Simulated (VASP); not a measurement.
# Be2Ag (Fd-3m) in VASP: single point with r2SCAN

Aim: the single point of Be2Ag with r2SCAN.

Program: VASP 6.6.1. These are calculated values, not measurements. Logs are shortened: lines on timing, memory, paths and dates and some standing lists are left out, and cuts for length are marked.

**1. The cell of the first run**

It takes space group Fd-3m (No. 227, cubic). The conventional cell has a = 6.347 Å, b = 6.347 Å, c = 6.347 Å, α = 90.00°, β = 90.00°, γ = 90.00°. Ag (site symmetry -43m) has 12 Be at 2.63 Å and 4 Ag at 2.75 Å within 3.5 Å. Be (site symmetry -3m) has 6 Be at 2.24 Å and 6 Ag at 2.63 Å within 3.0 Å.

**2. Single point, r2SCAN**

Contents of POSCAR:

```
Be2Ag
1.0
    0.0000000000      3.1734880000      3.1734880000
    3.1734880000      0.0000000000      3.1734880000
    3.1734880000      3.1734880000      0.0000000000
Ag Be
2 4
Direct
    0.0000000000      0.0000000000      0.0000000000
    0.2500000000      0.2500000000      0.2500000000
    0.6250000000      0.6250000000      0.6250000000
    0.1250000000      0.6250000000      0.6250000000
    0.6250000000      0.6250000000      0.1250000000
    0.6250000000      0.1250000000      0.6250000000
```

Contents of INCAR.step1:

```
ALGO = Normal
EDIFF = 1E-4
ENCUT = 520
GGA = PE
ISMEAR = -1
LASPH = True
LCHARG = False
LREAL = False
LWAVE = True
NBANDS = 24
NELM = 80
PREC = Accurate
SIGMA = 0.1
```

Contents of INCAR.step2:

```
ALGO = Normal
EDIFF = 1E-6
ENCUT = 520
ISIF = 2
ISMEAR = -1
ISTART = 1
LASPH = True
LCHARG = True
LELF = True
LMIXTAU = True
LREAL = False
LVHAR = True
LWAVE = False
METAGGA = R2SCAN
NBANDS = 24
NELM = 80
PREC = Accurate
SIGMA = 0.1
```

Contents of KPOINTS:

```
k-points
0
Gamma
  9 9 9
```

Potentials or basis: VASP PAW PBE potentials, release 64 (Ag, Be).

Started as:

```sh
$ cat potpaw_PBE.64/Ag/POTCAR potpaw_PBE.64/Be/POTCAR > POTCAR
$ cp INCAR.step1 INCAR
$ mpirun -np 1 vasp_std > vasp.out
$ cp INCAR.step2 INCAR
$ mpirun -np 1 vasp_std > vasp.out
```

OUTCAR:

```text
EDIFF = 1E-6
   ENCUT = 520
   ISIF = 2
   ISMEAR = -1
   ISTART = 1
   LASPH = True
   LREAL = False
   METAGGA = R2SCAN
   NELM = 80
   PREC = Accurate

 ion  position               nearest neighbor table
   1  0.000  0.000  0.000-   3 2.63   5 2.63   6 2.63   3 2.63   4 2.63   5 2.63   4 2.63   6 2.63
                             3 2.63   4 2.63   5 2.63   6 2.63   2 2.75   2 2.75   2 2.75   2 2.75
   2  0.250  0.250  0.250-   4 2.63   6 2.63   3 2.63   4 2.63   5 2.63   3 2.63   5 2.63   6 2.63
                             4 2.63   5 2.63   6 2.63   3 2.63   1 2.75   1 2.75   1 2.75   1 2.75
   3  0.625  0.625  0.625-   4 2.24   5 2.24   6 2.24   5 2.24   6 2.24   4 2.24   1 2.63   2 2.63
                             1 2.63   2 2.63   1 2.63   2 2.63
   4  0.125  0.625  0.625-   3 2.24   5 2.24   6 2.24   3 2.24   5 2.24   6 2.24   2 2.63   1 2.63
                             2 2.63   1 2.63   1 2.63   2 2.63
   5  0.625  0.625  0.125-   3 2.24   3 2.24   4 2.24   6 2.24   6 2.24   4 2.24   1 2.63   2 2.63
                             1 2.63   2 2.63   1 2.63   2 2.63
   6  0.625  0.125  0.625-   3 2.24   5 2.24   3 2.24   4 2.24   5 2.24   4 2.24   1 2.63   2 2.63
                             1 2.63   2 2.63   1 2.63   2 2.63

  LATTYP: Found a face centered cubic cell.
 ALAT       =     6.3469760000

  Lattice vectors:

 A1 = (   0.0000000000,   3.1734880000,   3.1734880000)
 A2 = (   3.1734880000,   0.0000000000,   3.1734880000)
 A3 = (   3.1734880000,   3.1734880000,   0.0000000000)

Analysis of symmetry for initial positions (statically):
=====================================================================
 Subroutine PRICEL returns:
 Original cell was already a primitive cell.

 Routine SETGRP: Setting up the symmetry group for a
 face centered cubic supercell.

 Subroutine GETGRP returns: Found 48 space group operations
 (whereof 24 operations were pure point group operations)
 out of a pool of 48 trial point group operations.

The static configuration has the point symmetry T_d .
 The point group associated with its full space group is O_h .

Analysis of symmetry for dynamics (positions and initial velocities):
=====================================================================
 Subroutine PRICEL returns:
 Original cell was already a primitive cell.

 Routine SETGRP: Setting up the symmetry group for a
 face centered cubic supercell.

 Subroutine GETGRP returns: Found 48 space group operations
 (whereof 24 operations were pure point group operations)
 out of a pool of 48 trial point group operations.

The dynamic configuration has the point symmetry T_d .
 The point group associated with its full space group is O_h .

[... 112 lines left out ...]
   ISIF   =      2    stress and relaxation
   ISYM   =      2    0-nonsym 1-usesym 2-fastsym
   POTIM  = 0.5000    time-step for ionic-motion
   TEBEG  =    0.0;   TEEND  =   0.0 temperature during run
   PSTRESS=    0.0 pullay stress
   NELECT =      30.0000    total number of electrons
   NUPDOWN=      -1.0000    fix difference up-down
   EMIN   =  10.00;   EMAX   =-10.00  energy-range for DOS
   EFERMI =   0.00;   METHOD = LEGACY
   ISMEAR =    -1;   SIGMA  =   0.10  broadening in eV -4-tet -1-fermi 0-gaus
   EFERMI_NEDOS =   21; number of points for ismear=-14 and -15
   IALGO  =     38    algorithm
   IMIX   =      4    mixing-type and parameters
     AMIX     =   0.40;   BMIX     =  1.00
     AMIX_MAG =   1.60;   BMIX_MAG =  1.00
  volume/ion in A,a.u.               =      10.65        71.89
  Fermi-wavevector in a.u.,A,eV,Ry     =   1.272238  2.404181 22.022250  1.618590
  Thomas-Fermi vector in A             =   2.405127
   LORBIT       =      0    0 simple, 1 ext, 2 COOP (PROOUT), +10 PAW based schemes
   METAGGA = R2SCAN    functional components
   LHFCALC =     F    Hartree Fock is set to
   AEXX    =    0.0000 exact exchange contribution
   IVDW    =     0    specifies the selected vdW correction
   LEPSILON=     F    determine dielectric tensor
   LRPA    =     F    only Hartree local field effects (RPA)
 non-spin polarized calculation
  energy-cutoff  :      520.00
  volume of cell :       63.92
 maximum number of plane-waves:      1759
 NGX is ok and might be reduce to    36
   NGX = 17   NGY = 17   NGZ = 17

 number of electron      30.0000005 magnetization

 Free energy of the ion-electron system (eV)
  ---------------------------------------------------
  ext. energy  EPLUGINS =         0.00000000
  ---------------------------------------------------
  free energy    TOTEN  =       -59.93835230 eV

  energy without entropy =      -59.91266744  energy(sigma->0) =      -59.92550987

 E-fermi :   8.3519     XC(G=0): -12.5413

 val. band max:        8.3367635630   @ k =   0.4444   0.3333   0.1111
 cond. band min:       8.4499964052   @ k =   0.1111   0.1111   0.0000
 fundamental gap:      0.1132328422
 Fermi energy:         8.3519079336

 k-point     1 :       0.0000    0.0000    0.0000
  band No.  band energies     occupation
      1      -2.4166      2.00000
      2       1.1906      2.00000
      3       1.1906      2.00000
      4       1.7460      2.00000
      5       1.7460      2.00000
      6       1.7460      2.00000
[... 637 lines left out ...]
     23      18.7198      0.00000
     24      19.7176      0.00000

 [... further k-points ...]

------------------------ aborting loop because EDIFF is reached ----------------------------------------

  FORCE on cell =-STRESS in cart. coord.  units (eV):
  Direction    XX          YY          ZZ          XY          YZ          ZX
  --------------------------------------------------------------------------------------
  -------------------------------------------------------------------------------------
  Total        0.9688904      0.9688904      0.9688904     -0.0000000     -0.0000000     -0.0000000
  in kB       24.2853664     24.2853664     24.2853664     -0.0000000     -0.0000000     -0.0000000
  external PRESSURE =      24.2853664 kB  Pullay stress =       0.0000000 kB

 VOLUME and BASIS-vectors are now :
 -----------------------------------------------------------------------------
  energy-cutoff  :      520.00
  volume of cell :       63.92
      direct lattice vectors                 reciprocal lattice vectors
     0.000000000  3.173488000  3.173488000    -0.157555346  0.157555346  0.157555346
     3.173488000  0.000000000  3.173488000     0.157555346 -0.157555346  0.157555346
     3.173488000  3.173488000  0.000000000     0.157555346  0.157555346 -0.157555346

 POSITION                                       TOTAL-FORCE (eV/Angst)
 -----------------------------------------------------------------------------------
      0.00000      0.00000      0.00000         0.000000      0.000000      0.000000
      1.58674      1.58674      1.58674        -0.000000     -0.000000     -0.000000
      3.96686      3.96686      3.96686        -0.000000     -0.000000      0.000000
      3.96686      2.38012      2.38012        -0.000000     -0.000000      0.000000
      2.38012      2.38012      3.96686        -0.000000     -0.000000      0.000000
      2.38012      3.96686      2.38012        -0.000000     -0.000000      0.000000
 -----------------------------------------------------------------------------------
    total drift:                                0.000000     -0.000000      0.000000

  FREE ENERGIE OF THE ION-ELECTRON SYSTEM (eV)
  ---------------------------------------------------
  free  energy   TOTEN  =       -59.9383523041 eV

  energy  without entropy=      -59.9126674388  energy(sigma->0) =      -59.92550987
```

OSZICAR.step1:

```text
N       E                     dE             d eps       ncg     rms          rms(c)
DAV:   1     0.136041122820E+03    0.13604E+03   -0.13898E+04  1696   0.116E+03
DAV:   2    -0.211552271746E+02   -0.15720E+03   -0.14786E+03  1920   0.256E+02
DAV:   3    -0.251490074046E+02   -0.39938E+01   -0.39524E+01  2184   0.434E+01
DAV:   4    -0.251802662255E+02   -0.31259E-01   -0.31252E-01  1768   0.446E+00
DAV:   5    -0.251806786336E+02   -0.41241E-03   -0.41238E-03  2176   0.488E-01    0.149E+01
DAV:   6    -0.208421640731E+02    0.43385E+01   -0.19551E+01  1872   0.495E+01    0.122E+01
DAV:   7    -0.204369503393E+02    0.40521E+00   -0.23238E+00  1768   0.151E+01    0.424E+00
DAV:   8    -0.203914526330E+02    0.45498E-01   -0.13311E-01  2024   0.309E+00    0.114E+00
DAV:   9    -0.203807089360E+02    0.10744E-01   -0.14275E-02  1928   0.147E+00    0.678E-02
DAV:  10    -0.203806866447E+02    0.22291E-04   -0.10629E-03  1944   0.207E-01    0.962E-02
DAV:  11    -0.203805611806E+02    0.12546E-03   -0.15369E-04  1496   0.144E-01    0.128E-02
DAV:  12    -0.203805620651E+02   -0.88457E-06   -0.23336E-05   960   0.302E-02
   1 F= -.20380562E+02 E0= -.20366790E+02  d E =-.275440E-01
```

Run time: 4.7 min. Hardware: 1 thread of Intel Xeon 8259CL, shared host; peak memory 0.24 GiB.

Results:

```
Free energy            : -59.9384 eV
Pressure               : 2.4 GPa
Band gap on the k mesh : zero (bands 15 and 16 overlap by 2.20 eV)
```

Caveat: the PAW data sets were made with another functional, which shifts forces and pressure a little.
